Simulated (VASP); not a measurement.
# PbO (Litharge) (P4/nmm) in VASP: a series of runs

The runs below take PbO (Litharge) through single point, relaxation of cell and atoms, with PBE+D3(BJ).

Program: VASP 6.6.1. These are calculated values, not measurements. Logs are shortened: lines on timing, memory, paths and dates and some standing lists are left out, and cuts for length are marked.

## Step 1: The crystal as given

The structure is tetragonal, space group P4/nmm (No. 129). The conventional cell has a = 4.034 Å, b = 4.034 Å, c = 4.994 Å, α = 90.00°, β = 90.00°, γ = 90.00°. Pb (site symmetry 4mm) has 4 O at 2.34 Å as nearest neighbours. Around O (site symmetry -4m2) lie 4 Pb at 2.34 Å.

## Step 2: Single point, PBE+D3(BJ)

INCAR

```
PREC     = Accurate       # precision mode
ENCUT    = 520            # plane-wave cutoff, eV
EDIFF    = 1E-7           # SCF threshold, eV
ISMEAR   = 0              # smearing method
SIGMA    = 0.02           # smearing width, eV
LREAL    = False          # projectors in reciprocal space
LASPH    = True           # aspherical terms in the spheres
NELM     = 100            # most SCF steps
ALGO     = Normal         # electronic algorithm
ISIF     = 2              # what is computed and relaxed
LWAVE    = False          # write WAVECAR
LCHARG   = False          # write CHGCAR
GGA      = PE             # functional
IVDW     = 12             # dispersion correction
NBANDS   = 28             # bands
```

KPOINTS

```
regular mesh
0
Gamma
  6 6 6
```

POSCAR

```
PbO
1.0
    4.0343675435      0.0000000000      0.0000000000
    0.0000000000      4.0343675435      0.0000000000
    0.0000000000      0.0000000000      4.9938702459
Pb O
2 2
Direct
    0.0000000000      0.5000000000      0.2377173346
    0.5000000000      0.0000000000      0.7622826654
    0.0000000000      0.0000000000      0.0000000000
    0.5000000000      0.5000000000      0.0000000000
```

Potentials or basis: VASP PAW PBE potentials, release 64 (Pb_d, O).

The run is started by

```sh
> cat potpaw_PBE.64/Pb_d/POTCAR potpaw_PBE.64/O/POTCAR > POTCAR
> mpirun -np 1 vasp_std > vasp.out
```

OUTCAR:

```text
PREC = Accurate
   ENCUT = 520
   EDIFF = 1E-7
   ISMEAR = 0
   LREAL = False
   LASPH = True
   NELM = 100
   ISIF = 2
   GGA = PE
   IVDW = 12
 IVDW          = 12

 ion  position               nearest neighbor table
   1  0.000  0.500  0.238-   3 2.34   4 2.34   3 2.34   4 2.34   2 3.71   2 3.71   2 3.71   2 3.71
                             2 3.87   2 3.87   2 3.87   2 3.87
   2  0.500  0.000  0.762-   3 2.34   4 2.34   4 2.34   3 2.34   1 3.71   1 3.71   1 3.71   1 3.71
                             1 3.87   1 3.87   1 3.87   1 3.87
   3  0.000  0.000  0.000-   1 2.34   2 2.34   1 2.34   2 2.34
   4  0.500  0.500  0.000-   1 2.34   2 2.34   2 2.34   1 2.34

  LATTYP: Found a simple tetragonal cell.
 ALAT       =     4.0343675435
 C/A-ratio  =     1.2378322481

  Lattice vectors:

 A1 = (   4.0343675435,   0.0000000000,   0.0000000000)
 A2 = (   0.0000000000,   4.0343675435,   0.0000000000)
 A3 = (   0.0000000000,   0.0000000000,   4.9938702459)

Analysis of symmetry for initial positions (statically):
=====================================================================
 Subroutine PRICEL returns:
 Original cell was already a primitive cell.

 Routine SETGRP: Setting up the symmetry group for a
 simple tetragonal supercell.

 Subroutine GETGRP returns: Found 16 space group operations
 (whereof  8 operations were pure point group operations)
 out of a pool of 16 trial point group operations.

The static configuration has the point symmetry D_2d.
 The point group associated with its full space group is D_4h.

Analysis of symmetry for dynamics (positions and initial velocities):
=====================================================================
 Subroutine PRICEL returns:
 Original cell was already a primitive cell.

 Routine SETGRP: Setting up the symmetry group for a
 simple tetragonal supercell.

 Subroutine GETGRP returns: Found 16 space group operations
 (whereof  8 operations were pure point group operations)
 out of a pool of 16 trial point group operations.

The dynamic configuration has the point symmetry D_2d.
 The point group associated with its full space group is D_4h.

 Subroutine INISYM returns: Found 16 space group operations
 (whereof  8 operations are pure point group operations),
 and found     1 'primitive' translations

----------------------------------------------------------------------------------------

                                     Primitive cell

  volume of cell :      81.2808

  direct lattice vectors                    reciprocal lattice vectors
     4.034367544  0.000000000  0.000000000     0.247870326  0.000000000  0.000000000
     0.000000000  4.034367544  0.000000000     0.000000000  0.247870326  0.000000000
     0.000000000  0.000000000  4.993870246     0.000000000  0.000000000  0.200245491

  length of vectors
     4.034367544  4.034367544  4.993870246     0.247870326  0.247870326  0.200245491

  position of ions in fractional coordinates (direct lattice)
     0.000000000  0.500000000  0.237717335
     0.500000000  0.000000000  0.762282665
     0.000000000  0.000000000  0.000000000
     0.500000000  0.500000000  0.000000000

  ion indices of the primitive-cell ions
   primitive index   ion index
                 1           1
                 2           2
                 3           3
                 4           4

----------------------------------------------------------------------------------------

 KPOINTS: regular mesh

Automatic generation of k-mesh.
 Grid dimensions read from file:
 generate k-points for:    6    6    6

 Generating k-lattice:

  Cartesian coordinates                     Fractional coordinates (reciprocal lattice)
     0.041311721  0.000000000  0.000000000     0.166666667  0.000000000  0.000000000
     0.000000000  0.041311721  0.000000000     0.000000000  0.166666667  0.000000000
     0.000000000  0.000000000  0.033374249     0.000000000  0.000000000  0.166666667

  Length of vectors
     0.041311721  0.041311721  0.033374249

  Shift w.r.t. Gamma in fractional coordinates (k-lattice)
     0.000000000  0.000000000  0.000000000

 Subroutine IBZKPT returns following result:
 ===========================================

 Found     40 irreducible k-points:

 Following reciprocal coordinates:
            Coordinates               Weight
  0.000000  0.000000  0.000000      1.000000
  0.166667  0.000000  0.000000      4.000000
  0.333333  0.000000  0.000000      4.000000
  0.500000  0.000000  0.000000      2.000000
  0.166667  0.166667  0.000000      4.000000
  0.333333  0.166667  0.000000      8.000000
[... 16 lines left out ...]
  0.333333  0.000000  0.333333      8.000000
  0.500000  0.000000  0.333333      4.000000
 [... further k-points ...]
   k-points           NKPTS =     40   k-points in BZ     NKDIM =     40   number of bands    NBANDS=     28
   number of dos      NEDOS =    301   number of ions     NIONS =      4
   total plane-waves  NPLWV =  36000
   dimension x,y,z NGX =    30 NGY =   30 NGZ =   40
   dimension x,y,z NGXF=    60 NGYF=   60 NGZF=   80
   ions per type =               2   2
   NGX,Y,Z   is equivalent  to a cutoff of  12.36, 12.36, 13.32 a.u.
   NGXF,Y,Z  is equivalent  to a cutoff of  24.72, 24.72, 26.63 a.u.
 SYSTEM =  unknown system
   PREC   = accura    normal or accurate (medium, high low for compatibility)
   ISTART =      0    job   : 0-new  1-cont  2-samecut
   ICHARG =      2    charge: 1-file 2-atom 10-const
   ISPIN  =      1    spin polarized calculation?
   LNONCOLLINEAR =      F non collinear calculations
   LSORBIT =      F    spin-orbit coupling
   LASPH  =      T    aspherical Exc in radial PAW
   ENCUT  =  520.0 eV  38.22 Ry    6.18 a.u.   7.50  7.50  9.29*2*pi/ulx,y,z
   NELM   =    100;   NELMIN=  2; NELMDL= -5     # of ELM steps
   EDIFF  = 0.1E-06   stopping-criterion for ELM
   LREAL  =      F    real-space projection
   EDIFFG = 0.1E-05   stopping-criterion for IOM
   NSW    =      0    number of steps for IOM
   IBRION =     -1    ionic relax: 0-MD 1-quasi-New 2-CG
   NFREE  =      0    steps in history (QN), initial steepest desc. (CG)
   ISIF   =      2    stress and relaxation
   ISYM   =      2    0-nonsym 1-usesym 2-fastsym
   POTIM  = 0.5000    time-step for ionic-motion
   TEBEG  =    0.0;   TEEND  =   0.0 temperature during run
   PSTRESS=    0.0 pullay stress
   NELECT =      40.0000    total number of electrons
   NUPDOWN=      -1.0000    fix difference up-down
   EMIN   =  10.00;   EMAX   =-10.00  energy-range for DOS
   EFERMI =   0.00;   METHOD = LEGACY
   ISMEAR =     0;   SIGMA  =   0.02  broadening in eV -4-tet -1-fermi 0-gaus
   EFERMI_NEDOS =   21; number of points for ismear=-14 and -15
   IALGO  =     38    algorithm
   IMIX   =      4    mixing-type and parameters
     AMIX     =   0.40;   BMIX     =  1.00
     AMIX_MAG =   1.60;   BMIX_MAG =  1.00
  volume/ion in A,a.u.               =      20.32       137.13
  Fermi-wavevector in a.u.,A,eV,Ry     =   1.292505  2.442480 22.729460  1.670568
  Thomas-Fermi vector in A             =   2.424208
   LORBIT       =      0    0 simple, 1 ext, 2 COOP (PROOUT), +10 PAW based schemes
   GGA     = PE    functional components
   LHFCALC =     F    Hartree Fock is set to
   AEXX    =    0.0000 exact exchange contribution
   IVDW    =    12    specifies the selected vdW correction
   LEPSILON=     F    determine dielectric tensor
   LRPA    =     F    only Hartree local field effects (RPA)
 non-spin polarized calculation
 Gauss-broadening in eV      SIGMA  =   0.02
  energy-cutoff  :      520.00
  volume of cell :       81.28
 maximum number of plane-waves:      2216
   NGX = 15   NGY = 15   NGZ = 19

 number of electron      40.0000001 magnetization

 Free energy of the ion-electron system (eV)
  ---------------------------------------------------
  ext. energy  EPLUGINS =         0.00000000
  ---------------------------------------------------
  free energy    TOTEN  =       -21.46415296 eV

  energy without entropy =      -21.46415296  energy(sigma->0) =      -21.46415296

 E-fermi :   4.8909     XC(G=0):  -9.7281

 val. band max:        4.8046682777   @ k =   0.1667   0.0000   0.0000
 cond. band min:       6.0932488793   @ k =   0.5000   0.5000   0.0000
 fundamental gap:      1.2885806016
 Fermi energy:         4.8908542032

 k-point     1 :       0.0000    0.0000    0.0000
  band No.  band energies     occupation
      1     -13.2524      2.00000
      2     -12.8143      2.00000
      3     -11.1153      2.00000
      4     -11.1153      2.00000
      5     -11.0643      2.00000
      6     -11.0270      2.00000
[... 20 lines left out ...]
     27      12.3641      0.00000
     28      12.9176      0.00000

 k-point     2 :       0.1667    0.0000    0.0000
  band No.  band energies     occupation
      1     -13.2012      2.00000
      2     -12.8281      2.00000
      3     -11.1030      2.00000
      4     -11.0997      2.00000
      5     -11.0468      2.00000
      6     -11.0131      2.00000
[... 20 lines left out ...]
     27      12.6308      0.00000
     28      14.4023      0.00000

 k-point     3 :       0.3333    0.0000    0.0000
  band No.  band energies     occupation
      1     -13.0842      2.00000
      2     -12.8765      2.00000
      3     -11.0706      2.00000
      4     -11.0608      2.00000
      5     -10.9977      2.00000
      6     -10.9973      2.00000
[... 20 lines left out ...]
     27      13.0658      0.00000
     28      15.5300      0.00000

 k-point     4 :       0.5000    0.0000    0.0000
  band No.  band energies     occupation
      1     -12.9648      2.00000
      2     -12.9648      2.00000
      3     -11.0303      2.00000
      4     -11.0303      2.00000
      5     -11.0197      2.00000
      6     -11.0197      2.00000
[... 578 lines left out ...]
     27      13.5737      0.00000
     28      14.5503      0.00000

 k-point    23 :       0.3333    0.0000    0.3333
  band No.  band energies     occupation
      1     -13.0867      2.00000
      2     -12.8778      2.00000
      3     -11.0856      2.00000
      4     -11.0390      2.00000
      5     -11.0387      2.00000
      6     -11.0025      2.00000
[... 20 lines left out ...]
     27      13.9190      0.00000
     28      15.5152      0.00000

 k-point    24 :       0.5000    0.0000    0.3333
  band No.  band energies     occupation
      1     -12.9726      2.00000
      2     -12.9726      2.00000
      3     -11.0729      2.00000
      4     -11.0729      2.00000
      5     -11.0140      2.00000
      6     -11.0140      2.00000
[... 20 lines left out ...]
     27      14.5220      0.00000
     28      14.5220      0.00000

 [... further k-points ...]

------------------------ aborting loop because EDIFF is reached ----------------------------------------

 Edisp (eV)   -0.93393

 E8    (eV) :    -0.4282

  FORCE on cell =-STRESS in cart. coord.  units (eV):
  Direction    XX          YY          ZZ          XY          YZ          ZX
  --------------------------------------------------------------------------------------
  -------------------------------------------------------------------------------------
  Total       0.03827     0.03827     0.02377     0.00000     0.00000     0.00000
  in kB       0.75437     0.75437     0.46850     0.00000     0.00000     0.00000
  external pressure =        0.66 kB  Pullay stress =        0.00 kB

 VOLUME and BASIS-vectors are now :
 -----------------------------------------------------------------------------
  energy-cutoff  :      520.00
  volume of cell :       81.28
      direct lattice vectors                 reciprocal lattice vectors
     4.034367544  0.000000000  0.000000000     0.247870326  0.000000000  0.000000000
     0.000000000  4.034367544  0.000000000     0.000000000  0.247870326  0.000000000
     0.000000000  0.000000000  4.993870246     0.000000000  0.000000000  0.200245491

 POSITION                                       TOTAL-FORCE (eV/Angst)
 -----------------------------------------------------------------------------------
      0.00000      2.01718      1.18713        -0.000000     -0.000000      0.037706
      2.01718      0.00000      3.80674         0.000000     -0.000000     -0.037706
      0.00000      0.00000      0.00000        -0.000000     -0.000000      0.000000
      2.01718      2.01718      0.00000        -0.000000      0.000000      0.000000
 -----------------------------------------------------------------------------------
    total drift:                                0.000000      0.000000     -0.000000

  FREE ENERGIE OF THE ION-ELECTRON SYSTEM (eV)
  ---------------------------------------------------
  free  energy   TOTEN  =       -22.3980843927 eV

  energy  without entropy=      -22.3980843927  energy(sigma->0) =      -22.39808439
```

Run time: 1.8 min. Hardware: 1 thread of Intel Xeon Platinum 8488C (Sapphire Rapids), shared host; peak memory 0.23 GiB.

Results:

```yaml
Free_energy: -22.3981 eV
Pressure: 0.1 GPa
Largest_force: 0.038 eV/Å
Band_gap_on_the_k_mesh: 1.29 eV, indirect (least direct gap 2.19 eV)
Dispersion_energy_per_atom: -0.233 eV
```

Forces in eV/Å, atoms in the order of the input:
```
Pb   0.000  0.000  0.038
Pb   0.000  0.000 -0.038
O    0.000  0.000  0.000
O    0.000  0.000  0.000
```

Caveat: spin-orbit coupling is left out, which as a rule narrows the gap of such compounds by several tenths of an eV.

[end of part 1 of 2]
